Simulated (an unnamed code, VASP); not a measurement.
**WS2 (Tungstenite): VASP beside the unnamed code**

Aim: how closely do two programs agree when they are given the same cell, functional and k mesh? The cell is taken from a series of runs on this material, whose earlier steps may have relaxed, scaled, displaced or heated it; both programs get it as it stands. Other levels of theory on this material are compared in a session of their own.

Calculated with the unnamed code; plane waves, with VASP 6.6.1 beside it; PBE with D3(BJ) and LDA.

**1. Starting point**

It takes space group P6_3/mmc (No. 194, hexagonal). Conventional cell: a = 3.180 Å, b = 3.180 Å, c = 15.700 Å, α = 90.00°, β = 90.00°, γ = 120.00°. Nearest to W lie 6 S at 2.41 Å. Nearest to S lie 3 W at 2.41 Å. Farther neighbours and most contacts between anions are not listed.

Structure file:

```cif
data_structure
_symmetry_space_group_name_H-M 'P6_3/mmc'
_symmetry_Int_Tables_number 194
_cell_length_a 3.1800
_cell_length_b 3.1800
_cell_length_c 15.7000
_cell_angle_alpha 90.000
_cell_angle_beta 90.000
_cell_angle_gamma 120.000
_cell_volume 137.49
loop_
_atom_site_label
_atom_site_type_symbol
_atom_site_symmetry_multiplicity
_atom_site_Wyckoff_symbol
_atom_site_fract_x
_atom_site_fract_y
_atom_site_fract_z
_atom_site_occupancy
W1 W 2 d 0.33333 0.66667 0.75000 1
S1 S 4 f 0.33333 0.66667 0.15048 1
```

**2. VASP: single point, PBE with D3(BJ)**

With cell and atoms fixed, the geometry can't cause a difference; cores, projectors, grids and the points listed under the comparison can.

Lines of VASP's logs that name or quote its potential files are left out.

Input file INCAR:

```
SYSTEM = WS2
PREC = Accurate
ENCUT = 600
EDIFF = 1E-06
NELM = 120
ISMEAR = 0
SIGMA = 0.01
LREAL = .FALSE.
ALGO = Normal
GGA = PE
IVDW = 12
NBANDS = 24
LASPH = .TRUE.
LORBIT = 11
LWAVE = .FALSE.
LCHARG = .FALSE.
ISIF = 2
GGA_COMPAT = .FALSE.
EFERMI = MIDGAP
KPAR = 2
```

Input file POSCAR:

```
WS2
1.0
    3.1800000000      0.0000000000      0.0000000000
   -1.5900000000      2.7539607840      0.0000000000
    0.0000000000      0.0000000000     15.7000000000
W S
2 4
Direct
    0.3333333332      0.6666666668      0.1480891720
    0.6666666666      0.3333333334      0.6480891720
    0.3333333332      0.6666666668      0.5485668790
    0.6666666666      0.3333333334      0.0485668790
    0.3333333332      0.6666666668      0.7476114650
    0.6666666666      0.3333333334      0.2476114650
```

Input file KPOINTS:

```
Automatic mesh
0
Gamma
12 12 2
0 0 0
```

PAW data sets: W and S (PBE family, release 64).

Launch:

```console
$ mpirun -np 2 vasp_std
```

Numbers of over 12 decimals in the logs are rounded to 6 here.

The log of the run:

```text
[banner, memory and clock lines left out]
running    2 mpi-ranks, on    1 nodes
 distrk:  each k-point on    1 cores,    2 groups
 distr:  one band on    1 cores,    1 groups

 POSCAR found type information on POSCAR W S
 POSCAR found :  2 types and       6 ions
 LDA part: xc-table for (Slater+PW92), standard interpolation
 POSCAR, INCAR and KPOINTS ok, starting setup
 FFT: planning ... GRIDC
 FFT: planning ... GRID_SOFT
 FFT: planning ... GRID
 WAVECAR not read
 entering main loop
       N       E                     dE             d eps       ncg     rms          rms(c)
DAV:   1     0.224914443189E+03    0.22491E+03   -0.16900E+04  1824   0.144E+03
DAV:   2    -0.305012993838E+02   -0.25542E+03   -0.24634E+03  2512   0.290E+02
DAV:   3    -0.499305275220E+02   -0.19429E+02   -0.19291E+02  2512   0.777E+01
DAV:   4    -0.503733040523E+02   -0.44278E+00   -0.44183E+00  2488   0.129E+01
DAV:   5    -0.503872737757E+02   -0.13970E-01   -0.13962E-01  2456   0.213E+00    0.390E+01
DAV:   6    -0.478781504924E+02    0.25091E+01   -0.11806E+01  2688   0.170E+01    0.176E+01
DAV:   7    -0.475766620535E+02    0.30149E+00   -0.31007E+00  2456   0.102E+01    0.873E+00
DAV:   8    -0.474654281524E+02    0.11123E+00   -0.39849E-01  2528   0.396E+00    0.123E+00
DAV:   9    -0.474600875105E+02    0.53406E-02   -0.60334E-02  2544   0.130E+00    0.477E-01
DAV:  10    -0.474587852047E+02    0.13023E-02   -0.13455E-02  2592   0.664E-01    0.383E-01
DAV:  11    -0.474589169614E+02   -0.13176E-03   -0.17897E-03  2576   0.267E-01    0.114E-01
DAV:  12    -0.474589092481E+02    0.77132E-05   -0.71726E-04  2512   0.164E-01    0.578E-02
DAV:  13    -0.474589205047E+02   -0.11257E-04   -0.56432E-05  2376   0.511E-02    0.223E-02
DAV:  14    -0.474589216074E+02   -0.11027E-05   -0.46534E-06  2216   0.160E-02    0.531E-03
DAV:  15    -0.474589214944E+02    0.11306E-06   -0.79047E-07  1520   0.616E-03
   1 F= -.49511105E+02 E0= -.49511105E+02  d E =0.000000E+00
```

OUTCAR, selected parts (step 2):

```text
ion  position               nearest neighbor table
   1  0.333  0.667  0.148-   4 2.41   6 2.41   4 2.41   6 2.41   4 2.41   6 2.41
   2  0.667  0.333  0.648-   3 2.41   5 2.41   3 2.41   5 2.41   3 2.41   5 2.41
   3  0.333  0.667  0.549-   2 2.41   2 2.41   2 2.41
   4  0.667  0.333  0.049-   1 2.41   1 2.41   1 2.41
   5  0.333  0.667  0.748-   2 2.41   2 2.41   2 2.41
   6  0.667  0.333  0.248-   1 2.41   1 2.41   1 2.41

  LATTYP: Found a hexagonal cell.
 ALAT       =     3.1800000000
 C/A-ratio  =     4.9371069182

 Subroutine GETGRP returns: Found 24 space group operations
 (whereof  6 operations were pure point group operations)

The static configuration has the point symmetry C_3v.
 The point group associated with its full space group is D_6h.

 Found     38 irreducible k-points:

   k-points           NKPTS =     38   k-points in BZ     NKDIM =     38   number of bands    NBANDS=     24

   dimension x,y,z NGX =    28 NGY =   28 NGZ =  126
   dimension x,y,z NGXF=    56 NGYF=   56 NGZF=  252

   ENCUT  =  600.0 eV  44.10 Ry    6.64 a.u.   6.35  6.35 31.36*2*pi/ulx,y,z

   NELECT =      36.0000    total number of electrons

 k-points in reciprocal lattice and weights: Automatic mesh
   0.00000000  0.00000000  0.00000000       0.003
   0.08333333  0.00000000  0.00000000       0.021
   0.16666667  0.00000000  0.00000000       0.021
   0.25000000  0.00000000  0.00000000       0.021
   0.33333333  0.00000000  0.00000000       0.021
   0.41666667  0.00000000  0.00000000       0.021
   0.50000000  0.00000000  0.00000000       0.010
   0.08333333  0.08333333  0.00000000       0.021
   0.16666667  0.08333333  0.00000000       0.042
[...]
0.33333333  0.25000000  0.50000000       0.042
   0.33333333  0.33333333  0.50000000       0.007

 average (electrostatic) potential at core
       1 -42.5581       2 -42.5581       3 -88.2962       4 -88.2962       5 -88.2962
       6 -88.2962

 E-fermi :   4.1147

 k-point     1 :       0.0000    0.0000    0.0000
  band No.  band energies     occupation
    ...
     14       1.5276      2.00000
     15       1.5283      2.00000
     16       1.5283      2.00000
     17       2.9869      2.00000
     18       3.2646      2.00000
     19       6.0629      0.00000
     20       6.0632      0.00000
     21       6.0634      0.00000
     22       6.0648      0.00000
     23       6.2307      0.00000
    ...

 k-point     2 :       0.0833    0.0000    0.0000
  band No.  band energies     occupation
    ...
     14       1.3487      2.00000
     15       1.6866      2.00000
     16       1.8239      2.00000
     17       2.9503      2.00000
     18       3.1773      2.00000
     19       5.9027      0.00000
     20       5.9496      0.00000
     21       5.9794      0.00000
     22       6.0123      0.00000
     23       6.1253      0.00000
    ...

 k-point     3 :       0.1667    0.0000    0.0000
  band No.  band energies     occupation
    ...
     14       0.9294      2.00000
     15       1.6914      2.00000
     16       1.8531      2.00000
     17       2.7407      2.00000
     18       2.8486      2.00000
     19       5.4321      0.00000
     20       5.6930      0.00000
     21       5.8970      0.00000
     22       5.9035      0.00000
     23       5.9282      0.00000
    ...

 Edisp (eV)   -2.05218

  Total      -1.64818    -1.64818    -0.51693     0.00000     0.00000     0.00000
  in kB     -19.20570   -19.20570    -6.02362     0.00000     0.00000     0.00000
  external pressure =      -14.81 kB  Pullay stress =        0.00 kB

  energy-cutoff  :      600.00
  volume of cell :      137.49
      direct lattice vectors                 reciprocal lattice vectors
     3.180000000  0.000000000  0.000000000     0.314465409  0.181556688  0.000000000
    -1.590000000  2.753960784  0.000000000     0.000000000  0.363113377  0.000000000
     0.000000000  0.000000000 15.700000000     0.000000000  0.000000000  0.063694268

 POSITION                                       TOTAL-FORCE (eV/Angst)
 -----------------------------------------------------------------------------------
     -0.00000      1.83597      2.32500        -0.000000     -0.000000     -0.000000
      1.59000      0.91799     10.17500        -0.000000     -0.000000      0.000000
     -0.00000      1.83597      8.61250        -0.000000     -0.000000     -0.104470
      1.59000      0.91799      0.76250         0.000000      0.000000     -0.104470
     -0.00000      1.83597     11.73750         0.000000     -0.000000      0.104470
      1.59000      0.91799      3.88750        -0.000000      0.000000      0.104470
 -----------------------------------------------------------------------------------
    total drift:                                0.000001     -0.000000      0.000017

  FREE ENERGIE OF THE ION-ELECTRON SYSTEM (eV)
  ---------------------------------------------------
  free  energy   TOTEN  =       -49.5111046332 eV

  energy  without entropy=      -49.5111046332  energy(sigma->0) =      -49.51110463

 total charge
# of ion       s       p       d       tot
------------------------------------------
    1        0.564   0.709   4.233   5.506
    2        0.564   0.709   4.233   5.506
    3        1.358   2.362   0.000   3.720
    4        1.358   2.362   0.000   3.720
    5        1.358   2.362   0.000   3.720
    6        1.358   2.362   0.000   3.720
--------------------------------------------------
tot          6.562  10.864   8.467  25.892

[... 3 further parts left out ...]
```

The run ends at a pressure of -1.48 GPa, with forces up to 0.10 eV/Å.

**3. The unnamed code: single point, PBE with D3(BJ)**

Unnamed-code runs on PAW files that the input asks for by source.

The same cell, functional and mesh now go to the unnamed code, which takes its cutoff from its data sets.

Input file input.yaml:

```yaml
crystal:
  lattice:
    - [3.18, 0.0, 0.0]
    - [-1.59, 2.753960784, 0.0]
    - [0.0, 0.0, 15.7]
  atoms:
    - { symbol: W, position: [0.3333333333, 0.6666666667, 0.148089172] }
    - { symbol: W, position: [0.6666666667, 0.3333333333, 0.648089172] }
    - { symbol: S, position: [0.3333333333, 0.6666666667, 0.548566879] }
    - { symbol: S, position: [0.6666666667, 0.3333333333, 0.048566879] }
    - { symbol: S, position: [0.3333333333, 0.6666666667, 0.747611465] }
    - { symbol: S, position: [0.6666666667, 0.3333333333, 0.247611465] }
kpoints:
  mp_grid: { grid: [12, 12, 2] }
hamiltonian:
  xc: pbe
  pseudopotentials: { kind: paw, source: dft }
  dispersion: d3bj
scf:
  occupations: { method: fixed }
  n_extra_bands: 6
  convergence: { dr2_threshold: 1.0e-09 }
output:
  eigenvalues: true
  forces: true
  stress: true
```

Launch:

```console
$ dft run input.yaml --threads 16 --pin off --max-ram 73728MiB --backend cpu --events-out ev --progress --plain --runs-dir out
```

The log of the run:

```text
Warning: output.stress: scf.convergence.dr2_threshold = 1e-9 eV is looser than the 6e-10 eV advised for a printed stress (1e-10 eV for each atom of the cell: 6). What an SCF threshold leaves in a stress goes as its square root, and in the free energy as the threshold itself, and one threshold admits the most on a small cell: [figures from the program's tests cut] Set scf.convergence.dr2_threshold to 6e-10 eV or tighter. The threshold is an SCF's pass mark: one that does not reach it within its budget of iterations ends unconverged, or closes short of it on a stop that the run arms, and scf.convergence.dr2_threshold's page says what that costs each kind of run
scf.n_extra_bands = 6 over 40 filled bands (N_el = 80.0): the run solves 46 bands
Engine: dft, aarch64-unknown-linux-gnu
Pseudopotentials: kind: paw
Pseudopotential: W, paw, valence charge 28, recommended cutoff 760 eV (normal), W.paw
Pseudopotential: S, paw, valence charge 6, recommended cutoff 510 eV (normal), S.paw
Functional definition: PBE
  parameter kappa = 0.804
  parameter beta = 0.066725
  exchange = pbe_x(kappa = kappa, mu = beta*pi^2/3)
  correlation = pbe_c(beta = beta)
Crystal: 6 atoms, lattice volume = 137.494 Å³
Basis set: ecut = 760 eV, 6497 PW (Γ), exchange–correlation on 64×64×320 points (8 copies of the dense FFT grid, shifted against one another)
Bands: 46, of which v1, the nominal top of the filled ones, is band 40 counted from 1 (39 counted from 0)
Symmetry: 24 space group operations
Space group: P63/mmc (ITA 194), of the structure as read, at distance tolerance 5.2e-5 Å
k-points: 38 of 288
Non-local potential: W, projectors of the file, l = 0: 3, l = 1: 3, l = 2: 2, l = 3: 3
Non-local potential: S, projectors of the file, l = 0: 2, l = 1: 2, l = 2: 2
PAW form: soft (Blöchl's): semilocal exchange-correlation on the pseudo side does not see the compensation charge
PAW one-centre angular grid: W, 590 points (default); XC on 64 Gauss nodes
PAW one-centre angular grid: S, 110 points (default); XC on 64 Gauss nodes
Initial density: superposition of atomic densities (chi_scale 0.1, normalization cell, long waves kept (reshape's long-wave potential 0.10 eV rms))
Initial wavefunctions: pseudopotential atomic-orbital guess
Functional: x = pbe(κ = 0.804, μ = 0.219515), c = pbe(β = 0.066725)
SCF iter   1: F=—  HF=-39378.379856 eV  |F-HF|=—  |Δ(HF+E_count)|=         —  Δρ=3.64e-2  dr2=3.46e0  ethr=3.10e-3  ⟨swp⟩=5.9  Hψ=7022  notcnv=0  defer=100
preconditioner: auto → Resta (q_TF=auto, 2.493 Å⁻¹)  ε∞=2.9  [insulator: Δε(μ)=1.274 eV  Ē_g=18.312 eV  n_scr=42 (ndim 8)  ℏωp=25.3 eV  f_vac=0.248  ε∞_Penn≈2.9]
SCF iter   2: F=—  HF=-39377.634740 eV  |F-HF|=—  |Δ(HF+E_count)|=   7.45e-1  Δρ=2.05e-2  dr2=5.25e-1  ethr=3.10e-3  ⟨swp⟩=2.8  Hψ=2731  notcnv=0  defer=119
SCF iter   3: F=—  HF=-39377.552076 eV  |F-HF|=—  |Δ(HF+E_count)|=   8.27e-2  Δρ=9.57e-3  dr2=2.96e-1  ethr=6.56e-4  ⟨swp⟩=3.6  Hψ=3339  notcnv=0  defer=144
SCF iter   4: F=—  HF=-39377.510757 eV  |F-HF|=—  |Δ(HF+E_count)|=   4.13e-2  Δρ=3.33e-3  dr2=1.53e-2  ethr=3.70e-4  ⟨swp⟩=3.1  Hψ=2511  notcnv=0  defer=146
SCF iter   5: F=—  HF=-39377.510717 eV  |F-HF|=—  |Δ(HF+E_count)|=   4.02e-5  Δρ=9.78e-4  dr2=1.36e-3  ethr=1.91e-5  ⟨swp⟩=2.8  Hψ=3114  notcnv=0  defer=150
SCF iter   6: F=—  HF=-39377.510775 eV  |F-HF|=—  |Δ(HF+E_count)|=   5.78e-5  Δρ=3.25e-4  dr2=1.73e-4  ethr=1.70e-6  ⟨swp⟩=2.0  Hψ=2972  notcnv=0  defer=150
SCF iter   7: F=—  HF=-39377.510939 eV  |F-HF|=—  |Δ(HF+E_count)|=   1.64e-4  Δρ=8.52e-5  dr2=1.33e-5  ethr=2.16e-7  ⟨swp⟩=3.2  Hψ=3885  notcnv=0  defer=145
SCF iter   8: F=—  HF=-39377.510943 eV  |F-HF|=—  |Δ(HF+E_count)|=   4.01e-6  Δρ=1.24e-5  dr2=2.76e-7  ethr=1.66e-8  ⟨swp⟩=2.1  Hψ=3123  notcnv=0  defer=135
SCF iter   9: F=—  HF=-39377.510550 eV  |F-HF|=—  |Δ(HF+E_count)|=   3.92e-4  Δρ=3.34e-6  dr2=2.06e-8  ethr=3.44e-10  ⟨swp⟩=2.8  Hψ=3438  notcnv=0  defer=96
SCF iter  10: F=-39377.510551 eV  HF=-39377.510551 eV  |F-HF|=1.07e-9  |Δ(HF+E_count)|=   6.89e-8  Δρ=5.12e-7  dr2=3.92e-10  ethr=1.25e-12  ⟨swp⟩=14.7  Hψ=12460  notcnv=0
SCF 1 converged in 10 iterations: F = -39377.510551 eV  dr2 = 3.92e-10
  greatest PAW one-centre occupation: 0.998 electrons in one spin orbital (limit 2), on the W atom at site 1 (counted from 0), in its partial waves of l = 3
SCF converged after 10 iterations
Free energy (F): -39377.510551 eV
Harris-Foulkes:  -39377.510551 eV  (|F-HF|=1.07e-9)
Internal energy: -39377.510551 eV  (E = F + TS)
E sigma→0 (E₀):  -39377.510551 eV
Fermi energy:    8.614265 eV
--- Per-component energies (eV) ---
  E_band       = -1058.280337
  E_kinetic    = 1973.693590
  E_local      = -35280.320110  (includes V_loc(G=0)·N_el)
  E_nonlocal   = 3547.994418
  E_hartree    = 13787.300872
  E_xc         = -864.996463
  E_vxc        = -973.521893  (∫ρ·V_xc dr)
  E_paw        = -17507.254675  (= ΣΔE_a)
  E_vpaw       = 2099.273265  (= ΣTr[D̂ρ^β])
  E_aug_tail   = -0.000081  (compensation charges beyond the density's cutoff)
  E_ewald      = -5031.875419
  E_disp       = -2.052681  (pairwise vdW)
  E_smearing   = -0.000000  (= −TS)
  E_closure    = 0.000000  (closes the sum)
  Σ components = -39377.510551   (vs F -39377.510551, Δ=0.00e0)
--- Forces (eV/Å), atoms counted from 1 ---
  atom   1  W      0.00000000     0.00000000     0.00000000
  atom   2  W      0.00000000    -0.00000000    -0.00000000
  atom   3  S     -0.00000000    -0.00000000    -0.17551992
  atom   4  S      0.00000000     0.00000000    -0.17551992
  atom   5  S     -0.00000000    -0.00000000     0.17551992
  atom   6  S      0.00000000     0.00000000     0.17551992
  max |Σ_I F_I| component: 7.40e-17 eV/Å
--- Stress (GPa, compression-positive) ---
       -1.307829      -0.000000      -0.000000
        0.000000      -1.307829      -0.000000
       -0.000000      -0.000000      -0.069288
  P = ⅓ Tr σ = -0.8950 GPa (-8.950 kbar)
--- Band table (eV; the first three rows and the last of 38) ---
  k-point 0: bands = [... 36 lower, 6.8492, 6.8492, 8.3333, 8.6143, 11.3900, 11.3900, 11.3903, 11.3903, ... 2 higher]
  k-point 1: bands = [... 36 lower, 6.8488, 6.8488, 8.4853, 8.4853, 11.3901, 11.3901, 11.3901, 11.3901, ... 2 higher]
  k-point 2: bands = [... 36 lower, 7.0117, 7.1495, 8.2967, 8.5265, 11.2348, 11.2790, 11.3072, 11.3441, ... 2 higher]
  k-point 37: bands = [... 36 lower, 6.1365, 6.1365, 8.4871, 8.4871, 10.3009, 10.3009, 11.8692, 11.8692, ... 2 higher]
```

Wall time 3 s (16 threads of Arm Neoverse V2, shared host); peak memory 1.8 GiB.

The run ends at a pressure of -0.89 GPa, with forces up to 0.18 eV/Å.

**4. Differences**

Known differences besides the potentials themselves: fixed occupations in the unnamed code, narrow Gaussian smearing in VASP; the data sets hold 80 valence electrons in the unnamed code (on PAW files that the input asks for by source) and 36 in VASP; the cutoff is 760 eV in the unnamed code and 600 eV in VASP. Total energies have different zeros and are not compared.

The two programs side by side:

| quantity | unnamed code | VASP | difference |
| --- | --- | --- | --- |
| pressure (GPa) | -0.89 | -1.48 | +0.59 |
| gap on the k mesh (eV) | 1.687 | 1.700 | -0.014 |

Forces (eV/Å; atoms numbered as in POSCAR):

| atom | unnamed code x, y, z | VASP x, y, z |
| --- | --- | --- |
| W1 | 0.000, 0.000, 0.000 | 0.000, 0.000, 0.000 |
| W2 | 0.000, 0.000, 0.000 | 0.000, 0.000, 0.000 |
| S3 | 0.000, 0.000, -0.176 | 0.000, 0.000, -0.104 |
| S4 | 0.000, 0.000, -0.176 | 0.000, 0.000, -0.104 |
| S5 | 0.000, 0.000, 0.176 | 0.000, 0.000, 0.104 |
| S6 | 0.000, 0.000, 0.176 | 0.000, 0.000, 0.104 |

The forces differ by 33 meV/Å r.m.s., which is 68.0 % of the r.m.s. force of 0.049 eV/Å (both taken over all components). A gap on the mesh is an upper bound, since the band edges may lie between its points; neither run holds spin-orbit coupling, which can move the band edges of a compound of W.

(Part 1 of 2 ends here.)

[Lines on the potential files, build, host, timing and source positions are cut from VASP's logs without a mark.]

[Logs are printed without paths, hosts, clocks, repeated set-up lines and the standing remarks that a program may print on its own settings, such as how far it seeks lower states.]

[Hosts, paths, dates, database ids (printed as entryN), source tags and the programs' standing remarks are cut or masked in the printed files.]

[VASP runs that did not converge can be left out without a line of their own.]
